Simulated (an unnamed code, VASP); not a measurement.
# Ga2S3: VASP beside the unnamed code, part 2 of 2

Aim: how closely do two programs agree when they are given the same cell, functional and k mesh? The cell is taken from a series of runs on this material, whose earlier steps may have relaxed, scaled, displaced or heated it; both programs get it as it stands.

VASP 6.6.1 and the unnamed code.

So far. Step 2 (VASP: single point, HSE06): The run ends at a pressure of 2.10 GPa, with forces up to 0.035 eV/Å.

## 3. The unnamed code: single point, HSE06

Level of this step: the unnamed code beside VASP: Kohn-Sham DFT, plane waves, HSE06 (unnamed code).

The unnamed code runs on its PAW soft_1 files.

The same cell, functional and mesh now go to the unnamed code, which takes its cutoff from its data sets.

The input, input.yaml:

```yaml
crystal:
  lattice:
    - [-1.7996110048, 5.4592068944, 2.67305246]
    - [1.7996110048, -5.4592068944, 2.67305246]
    - [1.7996110048, 5.4592068944, -2.67305246]
  atoms:
    - { symbol: Ga, position: [0.1678043686, 0.0080112159, 0.1597931527] }
    - { symbol: Ga, position: [0.8482180632, 0.0080112159, 0.8402068473] }
    - { symbol: S, position: [0.90022928, 0.2383757671, 0.6618535129] }
    - { symbol: S, position: [0.5765222542, 0.2383757671, 0.3381464871] }
    - { symbol: S, position: [0.257225044, 0.257225044, 0.0] }
kpoints:
  mp_grid: { grid: [4, 4, 4] }
  band_path:
    path:
      - [0.0, 0.0, 0.0]
      - [0.5, -0.5, 0.5]
      - [0.27716678, -0.27716678, 0.72283322]
      - [-0.27716678, 0.27716678, 0.27716678]
      - [0.30756361, 0.30756361, -0.30756361]
      - [0.69243639, -0.30756361, 0.30756361]
      - [0.0, 0.5, 0.0]
      - [0.25, 0.25, 0.25]
    npoints: 1
hamiltonian:
  xc: hse06
  pseudopotentials: { kind: paw, paw: { folder: soft_1 } }
scf:
  occupations: { method: fixed }
  n_extra_bands: 5
output:
  eigenvalues: true
```

Started as:

```
$ dft run input.yaml --threads 3 --pin off --max-ram 92160MiB --backend cuda --events-out ev --progress --plain --runs-dir out --devices 1 --max-vram 13GiB
```

Numbers of over 12 decimals in the logs are rounded to 6 here.

Output:

```text
basis.fft_grid_basis auto: the FFT boxes are laid along the combinations [[1, 1, 0], [0, 1, 1], [0, 0, 1]] of the cell's own vectors, 5.346, 3.599 and 6.339 Å long. The dense box has 36×25×45 points. Along the cell's own vectors, as sized, it would have 45×45×45, 2.25 times as many. Of the 4 symmetry operations that the crystal satisfies within crystal.symmetry.tolerance (time reversal apart; of a slab, those that ke [...]
scf.n_extra_bands = 5 over 22 filled bands (N_el = 44.0): the run solves 27 bands
GPUs: using 1 of 1 available (devices: 1).
Engine: dft, x86_64-unknown-linux-gnu
Pseudopotentials: kind: paw
Pseudopotential: Ga, paw, valence charge 13, recommended cutoff 420 eV (normal), soft_1/Ga.paw
Pseudopotential: S, paw, valence charge 6, recommended cutoff 420 eV (normal), soft_1/S.paw
Functional definition: HSE06
  parameter a = 0.25
  parameter omega = 0.11/bohr
  exchange = pbe_x - a*pbe_x_sr(omega) + a*exact_x_sr(omega)
  correlation = pbe_c
davidson cushion auto → on  (no smearing: the cushion is to keep the highest requested band from converging to the state above it; pin scf.eigensolver.cushion to override)
device memory: the entry about to start is reckoned to put 0.9 GiB on a device that reports 58.1 GiB free (of which the cap on the GPU budget leaves the run 13.0 GiB)
GPU FFT provider: cuFFT
GPU libraries: cuBLAS 13.8.2, cuFFT 12.4.0, cuSOLVER 12.3.4
Crystal: 5 atoms, lattice volume = 105.045 Å³
Basis set: ecut = 420 eV, 2061 PW (Γ), FFT grids on a1+a2, a2+a3, a3
Bands: 27, of which v1, the nominal top of the filled ones, is band 22 counted from 1 (21 counted from 0)
Symmetry: 4 space group operations
Space group: Imm2 (ITA 44), of the structure as read, at distance tolerance 4.7e-5 Å
k-points: 18 of 64 (time reversal used)
Non-local potential: Ga, projectors of the file, l = 0: 2, l = 1: 2, l = 2: 3, l = 3: 1
Non-local potential: S, projectors of the file, l = 0: 2, l = 1: 2, l = 2: 1
PAW form: soft (Blöchl's): semilocal exchange-correlation on the pseudo side does not see the compensation charge
PAW frozen core: Ga, regenerated for the run's functional, and the local potential with it (the file was generated under x = pbe(κ = 0.804, μ = 0.219515), c = pbe(β = 0.066725))
PAW frozen core: S, regenerated for the run's functional, and the local potential with it (the file was generated under x = pbe(κ = 0.804, μ = 0.219515), c = pbe(β = 0.066725))
PAW one-centre angular grid: Ga, 590 points (default); XC on 64 Gauss nodes
PAW one-centre angular grid: S, 110 points (default); XC on 64 Gauss nodes
Initial density: superposition of atomic densities (chi_scale 0.1, normalization cell, long waves kept (reshape's long-wave potential 0.05 eV rms))
Initial wavefunctions: pseudopotential atomic-orbital guess
GPU buffer pool allocated for 40500 grid points (all kernels)
GPU transforms: local potential and band sums: pruned to the plane-wave sphere, on 36×25×45
Functional: x = pbe(κ = 0.804, μ = 0.219515), c = pbe(β = 0.066725), warm-up for x = pbe(κ = 0.804, μ = 0.219515) + 0.25 (exact − pbe) at short range (hse, ω = 0.207870 Å⁻¹), c = pbe(β = 0.066725); HSE06 as pw.x's `hse` composes it (authors' and Libxc's form: `xc: wpbeh`)
SCF iter   1: F=—  HF=-10275.837267 eV  |F-HF|=—  |Δ(HF+E_count)|=         —  Δρ=5.21e-2  dr2=1.75e0  ethr=1.00e-1  ⟨swp⟩=5.1  Hψ=1539  notcnv=0
preconditioner: auto → none  [insulator: Δε(μ)=1.955 eV  Ē_g=14.410 eV  n_scr=22 (ndim 8)  ℏωp=24.0 eV  f_vac=0.000]
SCF iter   2: F=—  HF=-10275.474842 eV  |F-HF|=—  |Δ(HF+E_count)|=   3.62e-1  Δρ=2.00e-2  dr2=2.20e-1  ethr=3.98e-3  ⟨swp⟩=4.0  Hψ=1338  notcnv=0  defer=2
SCF iter   3: F=—  HF=-10275.458120 eV  |F-HF|=—  |Δ(HF+E_count)|=   1.67e-2  Δρ=8.31e-3  dr2=9.67e-2  ethr=5.00e-4  ⟨swp⟩=3.9  Hψ=1508  notcnv=0
iter 4 solved again at ethr=1.04e-5 eV; its pass at ethr=2.20e-4 eV (dr2=4.58e-3 eV) is discarded
SCF iter   4: F=—  HF=-10275.432755 eV  |F-HF|=—  |Δ(HF+E_count)|=   2.54e-2  Δρ=1.94e-3  dr2=4.67e-3  ethr=1.04e-5  ⟨swp⟩=4.0  Hψ=2604  notcnv=0
SCF iter   5: F=—  HF=-10275.431918 eV  |F-HF|=—  |Δ(HF+E_count)|=   8.37e-4  Δρ=6.43e-4  dr2=2.80e-4  ethr=1.04e-5  ⟨swp⟩=3.4  Hψ=1207  notcnv=0
SCF iter   6: F=-10275.432014 eV  HF=-10275.432015 eV  |F-HF|=1.24e-6  |Δ(HF+E_count)|=   9.67e-5  Δρ=1.96e-4  dr2=2.81e-5  ethr=6.36e-7  ⟨swp⟩=3.9  Hψ=1567  notcnv=0
SCF 1 stopped early in 6 iterations: F = -10275.432014 eV  dr2 = 2.81e-5
  greatest PAW one-centre occupation: 0.995 electrons in one spin orbital (limit 2), on the Ga atom at site 0 (counted from 0), in its partial waves of l = 2
device memory: the entry about to start is reckoned to put 1.6 GiB (of the 1.7 GiB reckoned in all, the device holds 0.1 GiB already) on a device that reports 60.0 GiB free (of which the cap on the GPU budget leaves the run 12.9 GiB)
GPU FFT provider: cuFFT
GPU libraries: cuBLAS 13.8.2, cuFFT 12.4.0, cuSOLVER 12.3.4
Initial density: handed on by an earlier stage of this run
Initial wavefunctions: those handed on with the density
GPU buffer pool allocated for 40500 grid points (all kernels)
GPU transforms: local potential and band sums: pruned to the plane-wave sphere, on 36×25×45
Functional: x = pbe(κ = 0.804, μ = 0.219515) + 0.25 (exact − pbe) at short range (hse, ω = 0.207870 Å⁻¹), c = pbe(β = 0.066725); HSE06 as pw.x's `hse` composes it (authors' and Libxc's form: `xc: wpbeh`)
Exchange kernel: α = 0.2500, screened, ω = 0.2079 Å⁻¹, Wigner–Seitz truncation, v(0) = 1038.0939 eV·Å³, q-mesh 4×4×4, nearest image of the exchange supercell L = 14.40 Å, pair-density grid 36×24×40, without the augmentation charges, whose exchange is taken in its separable form by FFT convolution over the k-point mesh (the finest that the files' search goes to), smooth part of the exact exchange by density-matrix convolution in up to 3.06 GiB of GPU memory as planned if the GPU has room (build and FFT work areas not counted)
Frozen-core exchange: fock
SCF iter   1: F=—  HF=-10278.310214 eV  |F-HF|=—  |Δ(HF+E_count)|=         —  Δρ=1.27e-2  dr2=7.17e-2  ethr=6.39e-7  ⟨swp⟩=9.1  Hψ=3384  notcnv=0
preconditioner: auto → none  [insulator: Δε(μ)=2.684 eV  Ē_g=16.541 eV  n_scr=22 (ndim 8)  ℏωp=24.0 eV  f_vac=0.010]
SCF iter   2: F=—  HF=-10278.278628 eV  |F-HF|=—  |Δ(HF+E_count)|=   3.16e-2  Δρ=1.80e-3  dr2=5.82e-3  ethr=6.39e-7  ⟨swp⟩=5.0  Hψ=2295  notcnv=0
SCF iter   3: F=—  HF=-10278.296388 eV  |F-HF|=—  |Δ(HF+E_count)|=   1.78e-2  Δρ=2.13e-3  dr2=2.05e-3  ethr=6.39e-7  ⟨swp⟩=5.0  Hψ=2135  notcnv=0
SCF iter   4: F=—  HF=-10278.296028 eV  |F-HF|=—  |Δ(HF+E_count)|=   3.60e-4  Δρ=4.63e-4  dr2=1.58e-4  ethr=6.39e-7  ⟨swp⟩=4.0  Hψ=1607  notcnv=0
SCF iter   5: F=—  HF=-10278.296481 eV  |F-HF|=—  |Δ(HF+E_count)|=   4.53e-4  Δρ=2.61e-4  dr2=5.62e-5  ethr=2.86e-7  ⟨swp⟩=4.3  Hψ=1670  notcnv=0
SCF iter   6: F=-10278.296464 eV  HF=-10278.296468 eV  |F-HF|=4.13e-6  |Δ(HF+E_count)|=   1.27e-5  Δρ=5.12e-5  dr2=6.66e-6  ethr=1.23e-7  ⟨swp⟩=3.3  Hψ=1510  notcnv=0
SCF 2 stopped early in 6 iterations: F = -10278.296464 eV  dr2 = 6.66e-6
hybrid outer 1: dexx = +2.035e-2 eV, tail = 8.39e-5 eV
GPU FFT provider: cuFFT
GPU libraries: cuBLAS 13.8.2, cuFFT 12.4.0, cuSOLVER 12.3.4
GPU buffer pool allocated for 40500 grid points (all kernels)
GPU transforms: local potential and band sums: pruned to the plane-wave sphere, on 36×25×45
Exchange kernel: α = 0.2500, screened, ω = 0.2079 Å⁻¹, Wigner–Seitz truncation, v(0) = 1038.0939 eV·Å³, q-mesh 4×4×4, nearest image of the exchange supercell L = 14.40 Å, pair-density grid 36×24×40, without the augmentation charges, whose exchange is taken in its separable form by FFT convolution over the k-point mesh (the finest that the files' search goes to), smooth part of the exact exchange by density-matrix convolution in up to 3.06 GiB of GPU memory as planned if the GPU has room (build and FFT work areas not counted)
Frozen-core exchange: fock
SCF iter   1: F=—  HF=-10278.295922 eV  |F-HF|=—  |Δ(HF+E_count)|=         —  Δρ=4.36e-5  dr2=3.18e-6  ethr=9.53e-7  ⟨swp⟩=3.0  Hψ=1183  notcnv=0
preconditioner: auto → none  [insulator: Δε(μ)=2.674 eV  Ē_g=16.411 eV  n_scr=22 (ndim 8)  ℏωp=24.0 eV  f_vac=0.012]
iter 2 solved again at ethr=4.27e-10 eV; its pass at ethr=5.93e-9 eV (dr2=1.88e-7 eV) is discarded
SCF iter   2: F=—  HF=-10278.295923 eV  |F-HF|=—  |Δ(HF+E_count)|=   6.86e-7  Δρ=1.65e-5  dr2=5.56e-7  ethr=4.27e-10  ⟨swp⟩=2.3  Hψ=3044  notcnv=0
SCF iter   3: F=—  HF=-10278.295926 eV  |F-HF|=—  |Δ(HF+E_count)|=   3.42e-6  Δρ=1.42e-5  dr2=3.51e-7  ethr=4.27e-10  ⟨swp⟩=5.2  Hψ=1822  notcnv=0
SCF iter   4: F=-10278.295926 eV  HF=-10278.295926 eV  |F-HF|=2.75e-8  |Δ(HF+E_count)|=   8.72e-8  Δρ=4.96e-6  dr2=3.35e-8  ethr=4.27e-10  ⟨swp⟩=3.0  Hψ=1455  notcnv=0
SCF 3 converged in 4 iterations: F = -10278.295926 eV  dr2 = 3.35e-8
  greatest PAW one-centre occupation: 0.995 electrons in one spin orbital (limit 2), on the Ga atom at site 1 (counted from 0), in its partial waves of l = 2
hybrid outer 2: dexx = +2.227e-6 eV, tail = 1.49e-7 eV, Δε = 2.84e-3 eV (about 1.33e-4 eV left of the loop's levels)
the search or the solves at the SCF's close seem to have found levels that the self-consistency loop had missed (the run counts 1). By its estimate they hold under 1e-12 electrons; where the run keeps them, the occupations were computed again with them
device memory: the entry about to start is reckoned to put 0.5 GiB on a device that reports 57.5 GiB free (of which the cap on the GPU budget leaves the run 13.0 GiB)
NSCF: frozen V_eff on 8 k-points
hybrid SCF converged: 2 outer / 10 inner (+6 warm-up), last move |dexx| = 2.23e-6 eV, tail = 1.49e-7 eV
Stability not checked: this state was not tested for a lower state beside it, because the functional holds exact exchange (a hybrid, or Hartree-Fock), whose exchange loop this test does not read (fock_operator; see scf.lower_state_search)
Free energy (F): -10278.295925 eV
Frozen-core exchange: fock
Harris-Foulkes:  -10278.295925 eV  (|F-HF|=2.75e-8)
Internal energy: -10278.295925 eV  (E = F + TS)
E sigma→0 (E₀):  -10278.295925 eV
Fermi energy:    5.660386 eV
--- Per-component energies (eV) ---
  E_band       = -255.673491
  E_kinetic    = 538.840109
  E_local      = -3962.686953  (includes V_loc(G=0)·N_el)
  E_nonlocal   = -77.855311
  E_hartree    = 2279.921617
  E_xc         = -316.070049
  E_vxc        = -288.622952  (∫ρ·V_xc dr)
  E_exx        = -130.560343  (= α·E_x^exact, valence–valence)
  E_paw        = -5767.281109  (= ΣΔE_a)
  E_vpaw       = -764.061747  (= ΣTr[D̂ρ^β])
  E_aug_tail   = -0.000424  (compensation charges beyond the density's cutoff)
  E_ewald      = -2842.547917
  E_core_change = -0.055544  (= ΣΔE_core)
  E_smearing   = -0.000000  (= −TS)
  E_closure    = 0.000000  (closes the sum)
  Σ components = -10278.295925   (vs F -10278.295925, Δ=0.00e0)
--- Band table (eV; the first three rows and the last of 18) ---
  k-point 0: bands = [... 18 lower, 3.3378, 4.5382, 4.5786, 5.5226, 8.3351, 9.4860, 10.8578, 12.0364, ... 1 higher]
  k-point 1: bands = [... 18 lower, 2.2826, 3.6350, 3.9328, 4.3425, 9.7632, 10.4486, 10.9595, 11.0231, ... 1 higher]
  k-point 2: bands = [... 18 lower, 2.7719, 2.8554, 3.2882, 3.4710, 8.7942, 9.0545, 10.2404, 10.6467, ... 1 higher]
  k-point 17: bands = [... 18 lower, 3.2750, 3.3554, 3.6730, 5.6604, 8.8085, 9.1592, 9.4539, 11.8509, ... 1 higher]
```

Elapsed: 23 s, on 1 × NVIDIA H100 80GB HBM3 (shared by up to 6 runs) with 3 threads of AMD EPYC 7R13 (Zen 3), shared host; peak memory 1.6 GiB.

## 4. Side by side

Known differences besides the potentials themselves: exact exchange at q = 0 is treated differently, which shows on coarse meshes; VASP keeps PBE cores, the unnamed code makes them for the functional; fixed occupations in the unnamed code, narrow Gaussian smearing in VASP; the cutoff is 420 eV in the unnamed code and 400 eV in VASP; VASP takes a coarser grid for exact exchange (PRECFOCK = Fast). Total energies have different zeros and are not compared.

The two programs side by side:

```
              quantity  unnamed  VASP  difference
gap on the k mesh (eV)   2.675  2.694      -0.019
```

A gap on the mesh is an upper bound, since the band edges may lie between its points.

## 5. Outcome

- difference in gap on the k mesh (single point, HSE06): -0.019 eV

**Reading.** The difference in gap on the k mesh is -0.019 eV (single point, HSE06), within the 0.08 eV picked in this series as the mark of a large difference. How closely two codes agree says nothing of how well the functional describes the real material.

[Lines on the potential files, build, host, timing and source positions are cut from VASP's logs without a mark.]

[Logs are printed without paths, hosts, clocks, repeated set-up lines and the standing remarks that a program may print on its own settings, such as how far it seeks lower states.]

[Hosts, paths, dates, database ids (printed as entryN), source tags and the programs' standing remarks are cut or masked in the printed files.]

[VASP runs that did not converge can be left out without a line of their own.]
